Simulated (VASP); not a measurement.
# Gap, carriers and strain in BeSe (F-43m), part 2 of 3

Aim: the gap of BeSe, the masses at its band edges and their response to strain. The start is a cell from a database of measured crystal structures.

VASP 6.6.1, plane waves and PAW; the level of theory is named at each step.

So far, least gap on mesh and path (eV): step 3 (bands on a dense mesh, LDA) 2.38; step 5 (bands with spin-orbit coupling, LDA, spin-orbit coupling) 2.23.

The database entry behind the starting cell differs from later determinations by our own check (about 1.3 % short), so it need not match the best structure at ambient conditions.

### Step 8. Bands on the mesh of the strain series

The unstrained gap is taken on the mesh of the strained cells, so that mesh errors cancel.

The input, INCAR:

```
SYSTEM = BeSe
PREC = Accurate
ENCUT = 400
EDIFF = 1E-06
NELM = 100
ISMEAR = 0
SIGMA = 0.02
LREAL = .FALSE.
ALGO = Normal
GGA = CA
NBANDS = 16
LORBIT = 11
LWAVE = .FALSE.
LCHARG = .FALSE.
KPAR = 4
ISIF = 2
```

The input, POSCAR:

```
BeSe
1.0
    0.0000000000      2.5350000000      2.5350000000
    2.5350000000      0.0000000000      2.5350000000
    2.5350000000      2.5350000000      0.0000000000
Be Se
1 1
Direct
    0.0000000000      0.0000000000      0.0000000000
    0.2500000000      0.2500000000      0.2500000000
```

The input, KPOINTS:

```
Automatic mesh
0
Gamma
10 10 10
0 0 0
```

The input, KPOINTS_OPT:

```
Line mode
16
Line-mode
Reciprocal
  0.00000000   0.00000000   0.00000000 GAMMA
  0.50000000   0.00000000   0.50000000 X

  0.50000000   0.00000000   0.50000000 X
  0.50000000   0.25000000   0.75000000 W

  0.50000000   0.25000000   0.75000000 W
  0.37500000   0.37500000   0.75000000 K

  0.37500000   0.37500000   0.75000000 K
  0.00000000   0.00000000   0.00000000 GAMMA

  0.00000000   0.00000000   0.00000000 GAMMA
  0.50000000   0.50000000   0.50000000 L

  0.50000000   0.50000000   0.50000000 L
  0.62500000   0.25000000   0.62500000 U

  0.62500000   0.25000000   0.62500000 U
  0.50000000   0.25000000   0.75000000 W

  0.50000000   0.25000000   0.75000000 W
  0.50000000   0.50000000   0.50000000 L

  0.50000000   0.50000000   0.50000000 L
  0.37500000   0.37500000   0.75000000 K

  0.62500000   0.25000000   0.62500000 U
  0.50000000   0.00000000   0.50000000 X
```

The projector-augmented-wave data sets are Be and Se (LDA family, release 64).

Run with:

```console
$ mpirun -np 4 vasp_std
```

It took 6.4 s on 4 MPI ranks of Intel Xeon 6975P-C (Granite Rapids), shared host; peak memory 0.55 GiB; 19 s of CPU time.

This step gave:

```
SCF cycles                        : 10
bands                             : 16
irreducible k-points              : 47
free energy (TOTEN)               : -10.01 eV
Fermi energy                      : 3.900 eV
pressure                          : 0.8252 GPa
least gap on mesh and path        : 2.375 eV
least direct gap on mesh and path : 4.517 eV
```

Electronic bands along the path, in eV, zero at the valence-band top; v1 is the highest filled band, c1 the lowest empty one:

```csv
point,v3,v2,v1,c1,c2,c3,c4
Γ,0.00,0.00,0.00,4.52,4.93,4.93,4.93
0.53 of the way,-3.28,-1.89,-1.89,3.51,5.57,8.39,8.39
X,-5.30,-2.83,-2.83,2.38,4.12,11.92,11.92
0.53 of the way,-5.03,-3.40,-3.26,3.80,5.31,9.90,10.51
W,-4.55,-4.08,-3.54,6.06,7.15,7.25,8.26
0.47 of the way,-4.73,-4.19,-2.98,4.68,6.93,8.36,9.27
K,-4.84,-4.31,-2.37,3.59,6.81,9.82,10.22
0.47 of the way,-4.03,-2.55,-0.77,5.35,6.30,6.75,7.96
Γ,0.00,0.00,0.00,4.52,4.93,4.93,4.93
0.47 of the way,-3.30,-0.61,-0.61,4.53,5.81,5.81,8.23
L,-6.01,-1.15,-1.15,4.41,5.90,5.90,9.89
0.47 of the way,-5.67,-2.62,-1.62,4.63,6.70,7.15,9.82
U,-4.84,-4.31,-2.37,3.59,6.81,9.82,10.22
0.47 of the way,-4.75,-4.22,-2.86,4.45,6.91,8.59,9.46
W,-4.55,-4.08,-3.54,6.06,7.15,7.25,8.26
0.53 of the way,-5.55,-2.86,-1.90,5.33,5.70,8.17,9.88
L,-6.01,-1.15,-1.15,4.41,5.90,5.90,9.89
0.47 of the way,-5.67,-2.62,-1.62,4.63,6.70,7.15,9.82
K,-4.84,-4.31,-2.37,3.59,6.81,9.82,10.22
jump to U,-4.84,-4.31,-2.37,3.59,6.81,9.82,10.22
0.47 of the way,-5.16,-3.47,-2.69,2.95,4.87,11.15,11.29
X,-5.30,-2.83,-2.83,2.38,4.12,11.92,11.92
```

Of the projections kept (Be, Se), the largest for each band there; the rest of the weight can lie on other orbitals:

```csv
point,v3,v2,v1,c1,c2,c3,c4
Γ,Se 0.89,Se 0.89,Se 0.89,Se 0.63,Be 0.72,Be 0.72,Be 0.72
X,Se 0.65,Se 0.74,Se 0.74,Be 0.51,Be 0.60,Be 0.59,Be 0.59
W,Se 0.60,Se 0.78,Se 0.70,Se 0.95,Be 0.71,Be 0.63,Se 0.56
K,Se 0.63,Se 0.72,Se 0.75,Be 0.52,Se 0.53,Be 0.54,Be 0.61
Γ,Se 0.89,Se 0.89,Se 0.89,Se 0.63,Be 0.72,Be 0.72,Be 0.72
L,Se 0.65,Se 0.79,Se 0.79,Be 0.57,Be 0.57,Be 0.57,Se 0.53
```

On this path the gap is indirect, 2.38 eV, with the valence top at Γ and the conduction bottom at X. The least direct gap is 4.52 eV.

### Step 9. Strained cell, atoms relaxed, strain hydrostatic -0.5 %

Strain can move atoms inside the cell where symmetry leaves them free, so a relaxation comes before the gap is read.

INCAR, as its differences from that of step 8:

```diff
@@ -10,3 +10,3 @@
 GGA = CA
-NBANDS = 16
+NBANDS = 10
 LORBIT = 11
@@ -15,2 +15,5 @@
 KPAR = 4
+IBRION = 2
+NSW = 30
 ISIF = 2
+EDIFFG = -0.003
```

The input, POSCAR:

```
BeSe
1.0
    0.0000000000      2.5223250000      2.5223250000
    2.5223250000      0.0000000000      2.5223250000
    2.5223250000      2.5223250000      0.0000000000
Be Se
1 1
Direct
    0.0000000000      0.0000000000      0.0000000000
    0.2500000000      0.2500000000      0.2500000000
```

KPOINTS is that of step 8.

Run with:

```console
$ mpirun -np 4 vasp_std
```

The job ended after 2.8 s (4 MPI ranks; peak memory 0.47 GiB; 6 s of CPU time).

The forces vanish from the start, and no atom moves.

Numbers from this step:

```yaml
scf_cycles: 11
bands: 10
free_energy_toten: -10.00 eV
fermi_energy: 4.051 eV
pressure: 2.203 GPa
gap_on_the_k_mesh: 2.341 eV
least_direct_gap_on_the_k_mesh: 4.632 eV
```

### Step 10. Bands of the strained cell, strain hydrostatic -0.5 %

The gap is read at the strained, relaxed geometry.

INCAR, as its differences from that of step 9:

```diff
@@ -10,3 +10,3 @@
 GGA = CA
-NBANDS = 10
+NBANDS = 16
 LORBIT = 11
@@ -15,5 +15,2 @@
 KPAR = 4
-IBRION = 2
-NSW = 30
 ISIF = 2
-EDIFFG = -0.003
```

POSCAR is that of step 9.

KPOINTS is that of step 9.

KPOINTS_OPT is that of step 8.

Run with:

```console
$ mpirun -np 4 vasp_std
```

It took 6.8 s on 4 MPI ranks; peak memory 0.57 GiB.

This step gave:

| Property | Result |
| --- | --- |
| SCF cycles | 10 |
| bands | 16 |
| Fermi energy | 4.083 eV |
| pressure | 2.197 GPa |
| least gap on mesh and path | 2.341 eV |
| least direct gap on mesh and path | 4.632 eV |

The electronic bands at the labelled points (eV, zero at the valence-band top; v1 is the highest filled band, c1 the lowest empty one):

```csv
point,v3,v2,v1,c1,c2,c3,c4
Γ,0.00,0.00,0.00,4.63,4.93,4.93,4.93
0.47 of the way,-2.82,-1.66,-1.66,3.72,6.00,7.82,7.82
X,-5.38,-2.89,-2.89,2.34,4.11,12.05,12.05
0.53 of the way,-5.10,-3.47,-3.33,3.79,5.32,9.99,10.61
W,-4.62,-4.17,-3.62,6.08,7.20,7.25,8.35
0.47 of the way,-4.80,-4.28,-3.04,4.68,6.95,8.43,9.35
K,-4.91,-4.39,-2.42,3.57,6.84,9.90,10.33
0.53 of the way,-3.62,-2.17,-0.58,5.36,5.99,6.49,7.88
Γ,0.00,0.00,0.00,4.63,4.93,4.93,4.93
0.53 of the way,-3.91,-0.74,-0.74,4.56,5.92,5.92,8.85
L,-6.11,-1.17,-1.17,4.47,5.90,5.90,9.93
0.47 of the way,-5.76,-2.67,-1.65,4.64,6.76,7.17,9.89
U,-4.91,-4.39,-2.42,3.57,6.84,9.90,10.33
0.47 of the way,-4.82,-4.30,-2.92,4.44,6.93,8.65,9.55
W,-4.62,-4.17,-3.62,6.08,7.20,7.25,8.35
0.47 of the way,-5.51,-3.22,-2.16,5.40,5.85,8.80,9.75
L,-6.11,-1.17,-1.17,4.47,5.90,5.90,9.93
0.53 of the way,-5.66,-2.98,-1.77,4.49,7.19,7.51,9.58
K,-4.91,-4.39,-2.42,3.57,6.84,9.90,10.33
jump to U,-4.91,-4.39,-2.42,3.57,6.84,9.90,10.33
0.47 of the way,-5.24,-3.54,-2.75,2.92,4.87,11.26,11.41
X,-5.38,-2.89,-2.89,2.34,4.11,12.05,12.05
```

Of the projections kept (Be, Se), the largest for each band there; the rest of the weight can lie on other orbitals:

```csv
point,v3,v2,v1,c1,c2,c3,c4
Γ,Se 0.89,Se 0.89,Se 0.89,Se 0.64,Be 0.71,Be 0.71,Be 0.71
X,Se 0.65,Se 0.73,Se 0.73,Be 0.50,Be 0.60,Be 0.59,Be 0.59
W,Se 0.60,Se 0.78,Se 0.69,Se 0.95,Be 0.71,Be 0.62,Se 0.56
K,Se 0.63,Se 0.72,Se 0.74,Be 0.52,Se 0.53,Be 0.54,Be 0.61
Γ,Se 0.89,Se 0.89,Se 0.89,Se 0.64,Be 0.71,Be 0.71,Be 0.71
L,Se 0.65,Se 0.79,Se 0.79,Be 0.56,Be 0.57,Be 0.56,Se 0.52
```

The path shows an indirect gap of 2.34 eV (valence top at Γ, conduction bottom at X). The least direct gap is 4.63 eV.

### Step 11. Strained cell, atoms relaxed, strain hydrostatic 0.5 %

INCAR, as its differences from that of step 10:

```diff
@@ -10,3 +10,3 @@
 GGA = CA
-NBANDS = 16
+NBANDS = 10
 LORBIT = 11
@@ -15,2 +15,5 @@
 KPAR = 4
+IBRION = 2
+NSW = 30
 ISIF = 2
+EDIFFG = -0.003
```

The input, POSCAR:

```
BeSe
1.0
    0.0000000000      2.5476750000      2.5476750000
    2.5476750000      0.0000000000      2.5476750000
    2.5476750000      2.5476750000      0.0000000000
Be Se
1 1
Direct
    0.0000000000      0.0000000000      0.0000000000
    0.2500000000      0.2500000000      0.2500000000
```

KPOINTS is that of step 10.

Run with:

```console
$ mpirun -np 4 vasp_std
```

Run time: 3 s. Hardware: 4 MPI ranks; peak memory 0.46 GiB; 6.2 s of CPU time.

The forces vanish from the start, and no atom moves.

### Step 12. Bands of the strained cell, strain hydrostatic 0.5 %

INCAR, as its differences from that of step 11:

```diff
@@ -10,3 +10,3 @@
 GGA = CA
-NBANDS = 10
+NBANDS = 16
 LORBIT = 11
@@ -15,5 +15,2 @@
 KPAR = 4
-IBRION = 2
-NSW = 30
 ISIF = 2
-EDIFFG = -0.003
```

POSCAR is that of step 11.

KPOINTS is that of step 11.

KPOINTS_OPT is that of step 10.

Run with:

```console
$ mpirun -np 4 vasp_std
```

Run time: 7 s. Hardware: 4 MPI ranks; peak memory 0.52 GiB; 20 s of CPU time.

The electronic bands at the labelled points (eV, zero at the valence-band top; v1 is the highest filled band, c1 the lowest empty one):

```csv
point,v3,v2,v1,c1,c2,c3,c4
Γ,0.00,0.00,0.00,4.40,4.94,4.94,4.94
0.47 of the way,-2.76,-1.59,-1.59,3.75,5.94,7.72,7.72
X,-5.22,-2.77,-2.77,2.41,4.13,11.80,11.80
0.47 of the way,-5.01,-3.22,-3.12,3.51,5.05,10.24,10.74
W,-4.49,-4.00,-3.47,6.05,7.10,7.25,8.18
0.53 of the way,-4.68,-4.13,-2.80,4.45,6.88,8.52,9.38
K,-4.77,-4.22,-2.32,3.61,6.79,9.75,10.11
0.47 of the way,-3.97,-2.50,-0.75,5.31,6.29,6.70,7.88
Γ,0.00,0.00,0.00,4.40,4.94,4.94,4.94
0.47 of the way,-3.25,-0.60,-0.60,4.48,5.80,5.80,8.13
L,-5.91,-1.12,-1.12,4.36,5.90,5.90,9.85
0.47 of the way,-5.57,-2.57,-1.59,4.63,6.65,7.12,9.75
U,-4.77,-4.22,-2.32,3.61,6.79,9.75,10.11
0.53 of the way,-4.66,-4.11,-2.92,4.68,6.91,8.30,9.19
W,-4.49,-4.00,-3.47,6.05,7.10,7.25,8.18
0.47 of the way,-5.33,-3.11,-2.07,5.41,5.77,8.64,9.60
L,-5.91,-1.12,-1.12,4.36,5.90,5.90,9.85
0.53 of the way,-5.47,-2.88,-1.69,4.49,7.06,7.45,9.45
K,-4.77,-4.22,-2.32,3.61,6.79,9.75,10.11
jump to U,-4.77,-4.22,-2.32,3.61,6.79,9.75,10.11
0.53 of the way,-5.11,-3.27,-2.67,2.87,4.68,11.21,11.30
X,-5.22,-2.77,-2.77,2.41,4.13,11.80,11.80
```

Of the projections kept (Be, Se), the largest for each band there; the rest of the weight can lie on other orbitals:

```csv
point,v3,v2,v1,c1,c2,c3,c4
Γ,Se 0.89,Se 0.89,Se 0.89,Se 0.62,Be 0.72,Be 0.72,Be 0.72
X,Se 0.65,Se 0.74,Se 0.74,Be 0.52,Be 0.60,Be 0.59,Be 0.59
W,Se 0.60,Se 0.78,Se 0.70,Se 0.94,Be 0.72,Be 0.63,Se 0.56
K,Se 0.63,Se 0.73,Se 0.75,Be 0.53,Se 0.53,Be 0.54,Be 0.61
Γ,Se 0.89,Se 0.89,Se 0.89,Se 0.62,Be 0.72,Be 0.72,Be 0.72
L,Se 0.65,Se 0.80,Se 0.80,Be 0.57,Be 0.57,Be 0.57,Se 0.54
```

On this path the gap is indirect, 2.41 eV, with the valence top at Γ and the conduction bottom at X. The least direct gap is 4.40 eV.

### Step 13. Strained cell, atoms relaxed, strain along x -0.5 %

INCAR, as its differences from that of step 12:

```diff
@@ -10,3 +10,3 @@
 GGA = CA
-NBANDS = 16
+NBANDS = 10
 LORBIT = 11
@@ -15,2 +15,5 @@
 KPAR = 4
+IBRION = 2
+NSW = 30
 ISIF = 2
+EDIFFG = -0.003
```

The input, POSCAR:

```
BeSe
1.0
    0.0000000000      2.5350000000      2.5350000000
    2.5223250000      0.0000000000      2.5350000000
    2.5223250000      2.5350000000      0.0000000000
Be Se
1 1
Direct
    0.0000000000      0.0000000000      0.0000000000
    0.2500000000      0.2500000000      0.2500000000
```

KPOINTS is that of step 12.

Run with:

```console
$ mpirun -np 4 vasp_std
```

Elapsed: 3.8 s, on 4 MPI ranks; peak memory 0.53 GiB; 9.3 s of CPU time.

The run keeps the 8 symmetry operations of its start, so it cannot find a distortion of lower symmetry.

The forces vanish from the start, and no atom moves.

### Step 14. Bands of the strained cell, strain along x -0.5 %

INCAR, as its differences from that of step 13:

```diff
@@ -10,3 +10,3 @@
 GGA = CA
-NBANDS = 10
+NBANDS = 16
 LORBIT = 11
@@ -15,5 +15,2 @@
 KPAR = 4
-IBRION = 2
-NSW = 30
 ISIF = 2
-EDIFFG = -0.003
```

POSCAR is that of step 13.

KPOINTS is that of step 13.

The input, KPOINTS_OPT:

```
Line mode
16
Line-mode
Reciprocal
  0.00000000   0.00000000   0.00000000 GAMMA
  0.50000000   0.00000000   0.50000000 X

  0.50000000   0.00000000   0.50000000 X
  0.75251888   0.25251888   0.50000000 Y

  0.75251888   0.25251888   0.50000000 Y
  0.75251888   0.37625944   0.37625944 S

  0.75251888   0.37625944   0.37625944 S
  0.00000000   0.00000000   0.00000000 GAMMA

  0.00000000   0.00000000   0.00000000 GAMMA
  0.00000000  -0.50000000  -0.50000000 Z

  0.00000000  -0.50000000  -0.50000000 Z
  0.24748112  -0.37625944  -0.37625944 S1

  0.24748112  -0.37625944  -0.37625944 S1
  0.50000000   0.00000000   0.00000000 N

  0.50000000   0.00000000   0.00000000 N
  0.50000000  -0.25000000   0.25000000 P

  0.50000000  -0.25000000   0.25000000 P
  0.24748112  -0.50000000  -0.25251888 Y1

  0.24748112  -0.50000000  -0.25251888 Y1
  0.00000000  -0.50000000  -0.50000000 Z

  0.50000000   0.00000000   0.50000000 X
  0.50000000  -0.25000000   0.25000000 P
```

Run with:

```console
$ mpirun -np 4 vasp_std
```

Run time: 8.6 s. Hardware: 4 MPI ranks; peak memory 0.64 GiB; 28 s of CPU time.

The run ends at a pressure of 1.27 GPa.

### Step 15. Strained cell, atoms relaxed, strain along x 0.5 %

INCAR, as its differences from that of step 14:

```diff
@@ -10,3 +10,3 @@
 GGA = CA
-NBANDS = 16
+NBANDS = 10
 LORBIT = 11
@@ -15,2 +15,5 @@
 KPAR = 4
+IBRION = 2
+NSW = 30
 ISIF = 2
+EDIFFG = -0.003
```

The input, POSCAR:

```
BeSe
1.0
    0.0000000000      2.5350000000      2.5350000000
    2.5476750000      0.0000000000      2.5350000000
    2.5476750000      2.5350000000      0.0000000000
Be Se
1 1
Direct
    0.0000000000      0.0000000000      0.0000000000
    0.2500000000      0.2500000000      0.2500000000
```

KPOINTS is that of step 14.

Run with:

```console
$ mpirun -np 4 vasp_std
```

It took 3.8 s on 4 MPI ranks; peak memory 0.5 GiB; 9.8 s of CPU time.

The forces vanish from the start, and no atom moves.

### Step 16. Bands of the strained cell, strain along x 0.5 %

INCAR, as its differences from that of step 15:

```diff
@@ -10,3 +10,3 @@
 GGA = CA
-NBANDS = 10
+NBANDS = 16
 LORBIT = 11
@@ -15,5 +15,2 @@
 KPAR = 4
-IBRION = 2
-NSW = 30
 ISIF = 2
-EDIFFG = -0.003
```

POSCAR is that of step 15.

KPOINTS is that of step 15.

The input, KPOINTS_OPT:

```
Line mode
16
Line-mode
Reciprocal
  0.00000000   0.00000000   0.00000000 GAMMA
  0.50000000   0.00000000   0.50000000 X

  0.50000000   0.00000000   0.50000000 X
  0.25248137  -0.24751863   0.50000000 Y

  0.25248137  -0.24751863   0.50000000 Y
  0.00000000  -0.37375931   0.37375931 S

  0.00000000  -0.37375931   0.37375931 S
  0.00000000   0.00000000   0.00000000 GAMMA

  0.00000000   0.00000000   0.00000000 GAMMA
  0.00000000   0.50000000   0.50000000 Z

  0.00000000   0.50000000   0.50000000 Z
  0.00000000   0.37375931   0.62624069 S1

  0.00000000   0.37375931   0.62624069 S1
  0.00000000   0.00000000   0.50000000 N

  0.00000000   0.00000000   0.50000000 N
  0.50000000   0.25000000   0.75000000 P

  0.50000000   0.25000000   0.75000000 P
  0.25248137   0.50000000   0.75248137 Y1

  0.25248137   0.50000000   0.75248137 Y1
  0.00000000   0.50000000   0.50000000 Z

  0.50000000   0.00000000   0.50000000 X
  0.50000000   0.25000000   0.75000000 P
```

Run with:

```console
$ mpirun -np 4 vasp_std
```

Elapsed: 8.8 s, on 4 MPI ranks; peak memory 0.61 GiB.

Within 0.02 Å the cell has space group F-43m; at a tight tolerance a small distortion makes it I-4m2.

### Step 17. Deformation of the gap

This step: gap under strain, LDA; plane waves and PAW (VASP 6.6.1).

The slopes are differences of the gaps above.

No new run; the numbers come from the runs before.

Linear strain along the axis, or along all three; slopes differ where strain splits an edge or moves it to another point. Gap under strain:

```csv
strain,gap at -0.5 % (eV),gap unstrained (eV),gap at +0.5 % (eV),slope under compression (eV per unit strain),slope under tension (eV per unit strain)
hydrostatic,2.341,2.375,2.409,6.8,6.66
along x,2.321,2.375,2.365,10.9,-2.04
```

[end of part 2 of 3]

[Lines on the potential files, build, host, timing and source positions are cut from VASP's logs without a mark.]

[Logs are printed without paths, hosts, clocks, repeated set-up lines and the standing remarks that a program may print on its own settings, such as how far it seeks lower states.]

[Hosts, paths, dates, database ids (printed as entryN), source tags and the programs' standing remarks are cut or masked in the printed files.]

[In band tables of VASP the shares of atoms and orbitals are scaled to a sum of 1 inside the atoms' spheres.]
